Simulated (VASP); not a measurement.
# RbCuF3 (Pm-3m) in VASP: single point with LDA+U

Aim: the single point of RbCuF3 with LDA+U.

All numbers are computed with VASP 6.6.1; they aren't measurements. Logs are shortened: lines on timing, memory, paths and dates and some standing lists are left out, and cuts for length are marked.

### Step 1. The cell of the first run

Symmetry: Pm-3m, No. 221, cubic system. Conventional cell: a = 4.070 Å, b = 4.070 Å, c = 4.070 Å, α = 90.00°, β = 90.00°, γ = 90.00°. Rb (site symmetry m-3m) has 12 F at 2.88 Å and 8 Cu at 3.52 Å within 3.8 Å. Cu (site symmetry m-3m) has 6 F at 2.03 Å within 2.7 Å. Within 2.7 Å of F (site symmetry 4/mmm) lie 2 Cu at 2.03 Å. F (site symmetry 4/mmm) has 2 Cu at 2.03 Å within 2.7 Å.

### Step 2. Single point, LDA+U, collinear spin

The input, INCAR:

```
PREC     = Accurate       # precision mode
ENCUT    = 520            # plane-wave cutoff, eV
EDIFF    = 1E-6           # SCF threshold, eV
ISMEAR   = -1             # smearing method
SIGMA    = 0.05           # smearing width, eV
LREAL    = F              # projectors in reciprocal space
LASPH    = T              # aspherical terms in the spheres
NELM     = 150            # most SCF steps
ALGO     = Normal         # electronic algorithm
ISIF     = 2              # what is computed and relaxed
LWAVE    = F              # write WAVECAR
LCHARG   = F              # write CHGCAR
ISPIN    = 2              # spin polarisation
MAGMOM   = 0 0 0.85 -0.85 0.02 -0.02 0 0 0 0 # initial moments
LORBIT   = 11             # projections on sites
LMAXMIX  = 4              # l up to which the mixer works
LDAU     = T              # DFT+U
LDAUTYPE = 2            
LDAUL    = -1 2 -1        # shell
LDAUU    = 0 6 0          # U, eV
LDAUJ    = 0 0 0        
LDAUPRINT= 1            
NBANDS   = 56             # bands
KPAR     = 4
```

The input, KPOINTS:

```
regular mesh
0
Gamma
  8 4 8
```

The input, POSCAR:

```
RbCuF3
1.0
    4.0699947400      0.0000000000      0.0000000000
    0.0000000000      8.1399894800      0.0000000000
    0.0000000000      4.0699947400      4.0699947400
Rb Cu F
2 2 6
Direct
    0.5000000000      0.0000000000      0.5000000000
    0.5000000000      0.5000000000      0.5000000000
    0.0000000000      0.0000000000      0.0000000000
    0.0000000000      0.5000000000      0.0000000000
    0.5000000000      0.0000000000      0.0000000000
    0.5000000000      0.5000000000      0.0000000000
    0.0000000000      0.7500000000      0.5000000000
    0.0000000000      0.2500000000      0.5000000000
    0.0000000000      0.2500000000      0.0000000000
    0.0000000000      0.7500000000      0.0000000000
```

Potentials or basis: VASP PAW LDA potentials, release 64 (Rb_sv, Cu, F).

Run with:

```bash
cat potpaw_LDA.64/Rb_sv/POTCAR potpaw_LDA.64/Cu/POTCAR potpaw_LDA.64/F/POTCAR > POTCAR
mpirun -np 4 vasp_std > vasp.out
```

OUTCAR:

```text
PREC = Accurate
   ENCUT = 520
   EDIFF = 1E-6
   ISMEAR = -1
   LREAL = F
   LASPH = T
   NELM = 150
   ISIF = 2
   ISPIN = 2
   LORBIT = 11

 ion  position               nearest neighbor table
   1  0.500  0.000  0.500-   5 2.88   7 2.88   8 2.88  10 2.88   5 2.88   6 2.88   9 2.88   6 2.88
                             7 2.88   8 2.88  10 2.88   9 2.88   3 3.52   3 3.52   4 3.52   4 3.52
   2  0.500  0.500  0.500-   6 2.88   7 2.88   8 2.88   9 2.88   5 2.88   6 2.88  10 2.88   5 2.88
                             7 2.88   8 2.88   9 2.88  10 2.88   4 3.52   3 3.52   4 3.52   3 3.52
   3  0.000  0.000  0.000-   5 2.03   7 2.03   9 2.03  10 2.03   8 2.03   5 2.03   2 3.52   1 3.52
                             2 3.52   1 3.52   1 3.52   1 3.52   2 3.52   2 3.52
   4  0.000  0.500  0.000-   6 2.03   8 2.03   9 2.03  10 2.03   7 2.03   6 2.03   2 3.52   2 3.52
                             1 3.52   2 3.52   1 3.52   1 3.52   2 3.52   1 3.52
   5  0.500  0.000  0.000-   3 2.03   3 2.03   1 2.88   2 2.88   2 2.88   1 2.88
   6  0.500  0.500  0.000-   4 2.03   4 2.03   1 2.88   2 2.88   1 2.88   2 2.88
   7  0.000  0.750  0.500-   4 2.03   3 2.03   1 2.88   2 2.88   1 2.88   2 2.88
   8  0.000  0.250  0.500-   3 2.03   4 2.03   1 2.88   2 2.88   1 2.88   2 2.88
   9  0.000  0.250  0.000-   3 2.03   4 2.03   1 2.88   2 2.88   1 2.88   2 2.88
  10  0.000  0.750  0.000-   3 2.03   4 2.03   2 2.88   1 2.88   2 2.88   1 2.88

  LATTYP: Found a simple tetragonal cell.
 ALAT       =     5.7558417601
 C/A-ratio  =     0.7071067812

  Lattice vectors:

 A1 = (   0.0000000000,   4.0699947400,  -4.0699947400)
 A2 = (   0.0000000000,   4.0699947400,   4.0699947400)
 A3 = (   4.0699947400,   0.0000000000,   0.0000000000)

Analysis of symmetry for initial positions (statically):
=====================================================================
 Subroutine PRICEL returns following result:

  LATTYP: Found a simple cubic cell.
 ALAT       =     4.0699947400
[... 12 lines left out ...]
 Subroutine GETGRP returns: Found 16 space group operations
 (whereof 16 operations were pure point group operations)
 out of a pool of 16 trial point group operations.

The static configuration has the point symmetry D_4h.

Analysis of symmetry for dynamics (positions and initial velocities):
=====================================================================
 Subroutine PRICEL returns following result:

  LATTYP: Found a simple cubic cell.
 ALAT       =     4.0699947400
[... 12 lines left out ...]
 Subroutine GETGRP returns: Found 16 space group operations
 (whereof 16 operations were pure point group operations)
 out of a pool of 16 trial point group operations.

The dynamic configuration has the point symmetry D_4h.

Analysis of structural, dynamic, and magnetic symmetry:
=====================================================================
 Subroutine PRICEL returns following result:

[... 243 lines left out ...]
 E-fermi :   0.5877     XC(G=0): -10.7861

 val. band max:        0.0148178873   @ k =   0.5000   0.0000   0.0000
 cond. band min:       1.1978844056   @ k =   0.0000   0.0000   0.5000
 fundamental gap:      1.1830665183
 Fermi energy:         0.5877056347

 spin component 1

 k-point     1 :       0.0000    0.0000    0.0000
  band No.  band energies     occupation
      1     -23.3052      1.00000
      2     -23.1045      1.00000
      3     -21.1864      1.00000
      4     -20.9839      1.00000
      5     -20.9839      1.00000
      6     -20.8393      1.00000
[... 2681 lines left out ...]
     52      11.4652      0.00000
     53      11.5536      0.00000

 [... further k-points ...]

 [bands above 53 left out]

------------------------ aborting loop because EDIFF is reached ----------------------------------------

  FORCE on cell =-STRESS in cart. coord.  units (eV):
  Direction    XX          YY          ZZ          XY          YZ          ZX
  --------------------------------------------------------------------------------------
  -------------------------------------------------------------------------------------
  Total       -1.1604597     -6.9482800     -6.9482800      0.0000000      0.0000000      0.0000000
  in kB      -13.7888838    -82.5612677    -82.5612677      0.0000000      0.0000000      0.0000000
  external PRESSURE =     -59.6371397 kB  Pullay stress =       0.0000000 kB

 VOLUME and BASIS-vectors are now :
 -----------------------------------------------------------------------------
  energy-cutoff  :      520.00
  volume of cell :      134.84
      direct lattice vectors                 reciprocal lattice vectors
     4.069994740  0.000000000  0.000000000     0.245700563  0.000000000  0.000000000
     0.000000000  8.139989480  0.000000000     0.000000000  0.122850282 -0.122850282
     0.000000000  4.069994740  4.069994740     0.000000000  0.000000000  0.245700563

 POSITION                                       TOTAL-FORCE (eV/Angst)
 -----------------------------------------------------------------------------------
      2.03500      2.03500      2.03500         0.000000     -0.000000      0.000000
      2.03500      6.10499      2.03500         0.000000      0.000000      0.000000
      0.00000      0.00000      0.00000         0.000000      0.000000     -0.000000
      0.00000      4.06999      0.00000         0.000000     -0.000000     -0.000000
      2.03500      0.00000      0.00000         0.000000     -0.000000     -0.000000
      2.03500      4.06999      0.00000         0.000000      0.000000     -0.000000
      0.00000      8.13999      2.03500        -0.000000      0.000000     -0.000000
      0.00000      4.06999      2.03500        -0.000000     -0.000000      0.000000
      0.00000      2.03500      0.00000        -0.000000     -0.000000     -0.000000
      0.00000      6.10499      0.00000        -0.000000      0.000000     -0.000000
 -----------------------------------------------------------------------------------
    total drift:                                0.000000      0.000000      0.000000

  FREE ENERGIE OF THE ION-ELECTRON SYSTEM (eV)
  ---------------------------------------------------
  free  energy   TOTEN  =       -43.4783607257 eV

  energy  without entropy=      -43.4783603824  energy(sigma->0) =      -43.47836055

 total charge

# of ion       s       p       d       tot
------------------------------------------
    1        1.939   5.348   0.030   7.316
    2        1.939   5.348   0.030   7.316
    3        0.277   0.312   9.059   9.649
    4        0.277   0.312   9.059   9.649
    5        1.724   4.338   0.000   6.062
    6        1.724   4.338   0.000   6.062
    7        1.724   4.325   0.000   6.049
    8        1.724   4.325   0.000   6.049
    9        1.724   4.325   0.000   6.049
   10        1.724   4.325   0.000   6.049
--------------------------------------------------
tot         14.775  37.295  18.179  70.248

 magnetization (x)

# of ion       s       p       d       tot
------------------------------------------
    1        0.000   0.000   0.000   0.000
    2        0.000   0.000   0.000   0.000
    3       -0.002  -0.003   0.817   0.812
    4        0.002   0.003  -0.817  -0.812
    5       -0.000  -0.010   0.000  -0.011
    6        0.000   0.010   0.000   0.011
    7        0.000   0.000   0.000   0.000
    8        0.000   0.000   0.000   0.000
    9        0.000   0.000   0.000   0.000
   10        0.000   0.000   0.000   0.000
--------------------------------------------------
tot          0.000   0.000   0.000   0.000
```

OSZICAR:

```text
N       E                     dE             d eps       ncg     rms          rms(c)
DAV:   1     0.108211512299E+04    0.10821E+04   -0.38314E+04 10328   0.181E+03
DAV:   2     0.119002861348E+03   -0.96311E+03   -0.87314E+03 10968   0.502E+02
[... 17 lines left out ...]
DAV:  20    -0.434782050209E+02    0.12089E-02   -0.59869E-03 15184   0.759E-01    0.758E-02
DAV:  21    -0.434783505774E+02   -0.14556E-03   -0.49317E-04 13984   0.150E-01    0.831E-02
DAV:  22    -0.434783907802E+02   -0.40203E-04   -0.14839E-04 14368   0.414E-01    0.541E-02
DAV:  23    -0.434783595402E+02    0.31240E-04   -0.17502E-04 15616   0.138E-01    0.719E-03
DAV:  24    -0.434783609332E+02   -0.13930E-05   -0.23431E-05 15528   0.611E-02    0.813E-03
DAV:  25    -0.434783607257E+02    0.20754E-06   -0.16133E-06  7704   0.237E-02
   1 F= -.43478361E+02 E0= -.43478361E+02  d E =-.343308E-06  mag=     0.0000
```

Wall time 7.5 min (4 MPI ranks of Intel Xeon Platinum 8488C (Sapphire Rapids), shared host); peak memory 0.58 GiB.

Results:

* Free energy: -43.4784 eV
* Pressure: -6.0 GPa
* Band gap on the k mesh: 1.18 eV
* Net moment: 0.00 μB per cell
* Site moments: Rb +0.00; Cu +0.81, -0.81; F -0.01, +0.01, +0.00 (each value once) μB
* Valence electrons inside the program's atomic spheres: Rb 7.32; Cu 9.65; F 6.06, 6.05 (each value once)

Eigenvalues of the final occupation matrices:
| site | spin | trace | eigenvalues |
| --- | --- | --- | --- |
| site 3 d | 1 | 4.95 | 0.98 0.98 0.98 1.00 1.01 |
| site 3 d | 2 | 4.13 | 0.19 0.98 0.98 0.98 1.01 |
| site 4 d | 1 | 4.13 | 0.19 0.98 0.98 0.98 1.01 |
| site 4 d | 2 | 4.95 | 0.98 0.98 0.98 1.00 1.01 |

Caveat: the stress differs along the axes, from -8 to -1 GPa.
